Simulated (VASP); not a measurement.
# PbAu2 (Fd-3m) in VASP: relaxation of cell and atoms with PBEsol

Aim: the relaxation of cell and atoms of PbAu2 with PBEsol.

All numbers are computed with VASP 6.6.1; they aren't measurements. Logs are shortened: lines on timing, memory, paths and dates and some standing lists are left out, and cuts for length are marked.

### Step 1. The cell of the first run

Symmetry: Fd-3m, No. 227, cubic system. The conventional cell has a = 7.927 Å, b = 7.927 Å, c = 7.927 Å, α = 90.00°, β = 90.00°, γ = 90.00°. Within 4.3 Å of Pb (site symmetry -43m) lie 12 Au at 3.29 Å and 4 Pb at 3.43 Å. Within 3.7 Å of Au (site symmetry -3m) lie 6 Au at 2.80 Å and 6 Pb at 3.29 Å.

### Step 2. Relaxation of cell and atoms, PBEsol

File INCAR:

```
SYSTEM = PbAu2
ALGO = Normal
EDIFF = 1E-7
EDIFFG = -0.03
ENCUT = 500
GGA = PS
GGA_COMPAT = .False.
IBRION = 2
ISIF = 3
ISMEAR = -1
LASPH = .True.
LCHARG = .False.
LREAL = .False.
LWAVE = .False.
NELM = 120
NELMIN = 4
NSW = 80
PREC = Accurate
SIGMA = 0.1
```

File KPOINTS:

```
k-points
0
Gamma
  7 7 7
  0 0 0
```

File POSCAR:

```
PbAu2
1.0
    5.6052350000      0.0000000000      0.0000000000
    2.8026175000      4.8542759042      0.0000000000
    2.8026175000      1.6180919681      4.5766552128
Pb Au
2 4
Direct
    0.0000000000      0.0000000000      0.0000000000
    0.2500000000      0.2500000000      0.2500000000
    0.6250000000      0.6250000000      0.6250000000
    0.1250000000      0.6250000000      0.6250000000
    0.6250000000      0.6250000000      0.1250000000
    0.6250000000      0.1250000000      0.6250000000
```

Potentials or basis: VASP PAW PBE potentials, release 64 (Pb_d, Au).

On the command line:

```
> cat potpaw_PBE.64/Pb_d/POTCAR potpaw_PBE.64/Au/POTCAR > POTCAR
> mpirun -np 1 vasp_std > vasp.out
```

OUTCAR:

```text
SYSTEM = PbAu2
   EDIFF = 1E-7
   EDIFFG = -0.03
   ENCUT = 500
   GGA = PS
   IBRION = 2
   ISIF = 3
   ISMEAR = -1
   LASPH = .True.
   LREAL = .False.
   NELM = 120
   NELMIN = 4
   NSW = 80
   PREC = Accurate

 ion  position               nearest neighbor table
   1  0.000  0.000  0.000-   3 3.29   4 3.29   3 3.29   4 3.29   6 3.29   6 3.29   5 3.29   5 3.29
                             6 3.29   5 3.29   3 3.29   4 3.29   2 3.43   2 3.43   2 3.43   2 3.43
   2  0.250  0.250  0.250-   3 3.29   4 3.29   3 3.29   4 3.29   6 3.29   6 3.29   5 3.29   5 3.29
                             6 3.29   5 3.29   4 3.29   3 3.29   1 3.43   1 3.43   1 3.43   1 3.43
   3  0.625  0.625  0.625-   4 2.80   4 2.80   5 2.80   5 2.80   6 2.80   6 2.80   1 3.29   2 3.29
                             2 3.29   1 3.29   1 3.29   2 3.29
   4  0.125  0.625  0.625-   3 2.80   3 2.80   5 2.80   5 2.80   6 2.80   6 2.80   1 3.29   2 3.29
                             2 3.29   1 3.29   1 3.29   2 3.29
   5  0.625  0.625  0.125-   6 2.80   6 2.80   4 2.80   3 2.80   3 2.80   4 2.80   2 3.29   1 3.29
                             1 3.29   2 3.29   1 3.29   2 3.29
   6  0.625  0.125  0.625-   5 2.80   5 2.80   3 2.80   4 2.80   3 2.80   4 2.80   2 3.29   1 3.29
                             1 3.29   2 3.29   2 3.29   1 3.29

  LATTYP: Found a face centered cubic cell.
 ALAT       =     7.9269993573

  Lattice vectors:

 A1 = (   5.6052350000,   0.0000000000,   0.0000000000)
 A2 = (   2.8026175000,   4.8542759042,   0.0000000000)
 A3 = (   2.8026175000,   1.6180919681,   4.5766552128)

Analysis of symmetry for initial positions (statically):
=====================================================================
 Subroutine PRICEL returns:
 Original cell was already a primitive cell.

 Routine SETGRP: Setting up the symmetry group for a
 face centered cubic supercell.

 Subroutine GETGRP returns: Found 48 space group operations
 (whereof 24 operations were pure point group operations)
 out of a pool of 48 trial point group operations.

The static configuration has the point symmetry T_d .
 The point group associated with its full space group is O_h .

Analysis of symmetry for dynamics (positions and initial velocities):
=====================================================================
 Subroutine PRICEL returns:
 Original cell was already a primitive cell.

 Routine SETGRP: Setting up the symmetry group for a
 face centered cubic supercell.

 Subroutine GETGRP returns: Found 48 space group operations
 (whereof 24 operations were pure point group operations)
 out of a pool of 48 trial point group operations.

The dynamic configuration has the point symmetry T_d .
 The point group associated with its full space group is O_h .

 Subroutine INISYM returns: Found 48 space group operations
[... 94 lines left out ...]
   ISPIN  =      1    spin polarized calculation?
   LNONCOLLINEAR =      F non collinear calculations
   LSORBIT =      F    spin-orbit coupling
   LASPH  =      T    aspherical Exc in radial PAW
   ENCUT  =  500.0 eV  36.75 Ry    6.06 a.u.  10.22 10.22 10.22*2*pi/ulx,y,z
   NELM   =    120;   NELMIN=  4; NELMDL= -5     # of ELM steps
   EDIFF  = 0.1E-06   stopping-criterion for ELM
   LREAL  =      F    real-space projection
   EDIFFG = -.3E-01   stopping-criterion for IOM
   NSW    =     80    number of steps for IOM
   IBRION =      2    ionic relax: 0-MD 1-quasi-New 2-CG
   NFREE  =      1    steps in history (QN), initial steepest desc. (CG)
   ISIF   =      3    stress and relaxation
   ISYM   =      2    0-nonsym 1-usesym 2-fastsym
   POTIM  = 0.5000    time-step for ionic-motion
   TEBEG  =    0.0;   TEEND  =   0.0 temperature during run
   PSTRESS=    0.0 pullay stress
   NELECT =      72.0000    total number of electrons
   NUPDOWN=      -1.0000    fix difference up-down
   EMIN   =  10.00;   EMAX   =-10.00  energy-range for DOS
   EFERMI =   0.00;   METHOD = LEGACY
   ISMEAR =    -1;   SIGMA  =   0.10  broadening in eV -4-tet -1-fermi 0-gaus
   EFERMI_NEDOS =   21; number of points for ismear=-14 and -15
   IALGO  =     38    algorithm
   IMIX   =      4    mixing-type and parameters
     AMIX     =   0.40;   BMIX     =  1.00
     AMIX_MAG =   1.60;   BMIX_MAG =  1.00
  volume/ion in A,a.u.               =      20.75       140.06
  Fermi-wavevector in a.u.,A,eV,Ry     =   1.363840  2.577284 25.307656  1.860060
  Thomas-Fermi vector in A             =   2.490208
   LORBIT       =      0    0 simple, 1 ext, 2 COOP (PROOUT), +10 PAW based schemes
   GGA     = PS    functional components
   LHFCALC =     F    Hartree Fock is set to
   AEXX    =    0.0000 exact exchange contribution
   IVDW    =     0    specifies the selected vdW correction
   LEPSILON=     F    determine dielectric tensor
   LRPA    =     F    only Hartree local field effects (RPA)
 conjugate gradient relaxation of ions
 non-spin polarized calculation
  energy-cutoff  :      500.00
  volume of cell :      124.53
 maximum number of plane-waves:      3186
 NGX is ok and might be reduce to    42
   NGX = 21   NGY = 21   NGZ = 21

--------------------------------------- Ionic step        1  -------------------------------------------

 number of electron      72.0000000 magnetization

 Free energy of the ion-electron system (eV)
  ---------------------------------------------------
  ext. energy  EPLUGINS =         0.00000000
  ---------------------------------------------------
  free energy    TOTEN  =       -24.05724639 eV

  energy without entropy =      -24.00042485  energy(sigma->0) =      -24.02883562

------------------------ aborting loop because EDIFF is reached ----------------------------------------

  FORCE on cell =-STRESS in cart. coord.  units (eV):
  Direction    XX          YY          ZZ          XY          YZ          ZX
  --------------------------------------------------------------------------------------
  -------------------------------------------------------------------------------------
  Total        0.7206799      0.7206799      0.7206799     -0.0000000      0.0000000     -0.0000000
  in kB        9.2722792      9.2722792      9.2722792     -0.0000000      0.0000000     -0.0000000
  external PRESSURE =       9.2722792 kB  Pullay stress =       0.0000000 kB
[... 67 lines left out ...]
--------------------------------------- Ionic step        3  -------------------------------------------

 number of electron      72.0000002 magnetization

 Free energy of the ion-electron system (eV)
  ---------------------------------------------------
  ext. energy  EPLUGINS =         0.00000000
  ---------------------------------------------------
  free energy    TOTEN  =       -24.06031928 eV

  energy without entropy =      -24.00404928  energy(sigma->0) =      -24.03218428

 E-fermi :   8.3832     XC(G=0): -11.8649

 val. band max:        8.2948825435   @ k =  -0.2857   0.4286   0.1429
 cond. band min:       8.3972814802   @ k =   0.1429   0.0000  -0.0000
 fundamental gap:      0.1023989367
 Fermi energy:         8.3831733504

 k-point     1 :       0.0000    0.0000    0.0000
  band No.  band energies     occupation
      1      -8.3859      2.00000
      2      -8.3859      2.00000
      3      -8.3859      2.00000
      4      -8.3621      2.00000
      5      -8.3621      2.00000
      6      -8.2204      2.00000
[... 942 lines left out ...]
  FREE ENERGIE OF THE ION-ELECTRON SYSTEM (eV)
  ---------------------------------------------------
  free  energy   TOTEN  =       -24.0603192775 eV

  energy  without entropy=      -24.0040492788  energy(sigma->0) =      -24.03218428

 reached required accuracy - stopping structural energy minimisation
```

Run time: 4.4 min. Hardware: 1 thread of Intel Xeon Platinum 8259CL at 2.50GHz (Skylake/Cascade Lake), shared host; peak memory 0.31 GiB.

What came out:

| Property | Result |
| --- | --- |
| Free energy | -24.0603 eV |
| Relaxed volume | 20.93 Å³/atom |
| Relaxed cell | a = 5.621 Å, b = 5.621 Å, c = 5.621 Å, α = 60.00°, β = 60.00°, γ = 60.00° |
| Space group after relaxing (to 0.1 Å) | Fd-3m (No. 227) |
| Energy gained by relaxing | 0.5 meV/atom |
| Ionic steps | 3 |
| Pressure after relaxing | 0.0 GPa |
| Band gap on the k mesh | zero (bands 36 and 37 overlap by 0.10 eV) |

The path:
| step | energy change (eV) | largest force (eV/Å) | pressure (GPa) | volume (Å³) |
| --- | --- | --- | --- | --- |
| 1 | 0.0000 | 0.0000 | 0.93 | 124.53 |
| 2 | 0.0001 | 0.0000 | -0.90 | 126.71 |
| 3 | -0.0031 | 0.0000 | 0.00 | 125.60 |

Final structure:
```
Pb Au
1.0
     5.62128    0.00000    0.00000
     2.81064    4.86817    0.00000
     2.81064    1.62272    4.58976
Pb Au
2 4
Direct
  0.00000 0.00000 0.00000
  0.25000 0.25000 0.25000
  0.62500 0.62500 0.62500
  0.12500 0.62500 0.62500
  0.62500 0.62500 0.12500
  0.62500 0.12500 0.62500
```

Levels at points of the mesh, in eV from the Fermi level:
```tsv
k point	band 34	band 35	band 36	band 37	band 38	band 39
(0.00, 0.00, 0.00)	-0.97	-0.97	-0.97	0.39	1.37	1.37
```

Caveat: the PAW data sets were made with another functional, which shifts forces and pressure a little; spin-orbit coupling is left out, which moves the levels of the heavy elements. Zero-point motion and thermal expansion aren't in these numbers.

The gap in the log of VASP goes by the Fermi energy; the results here count the filled bands.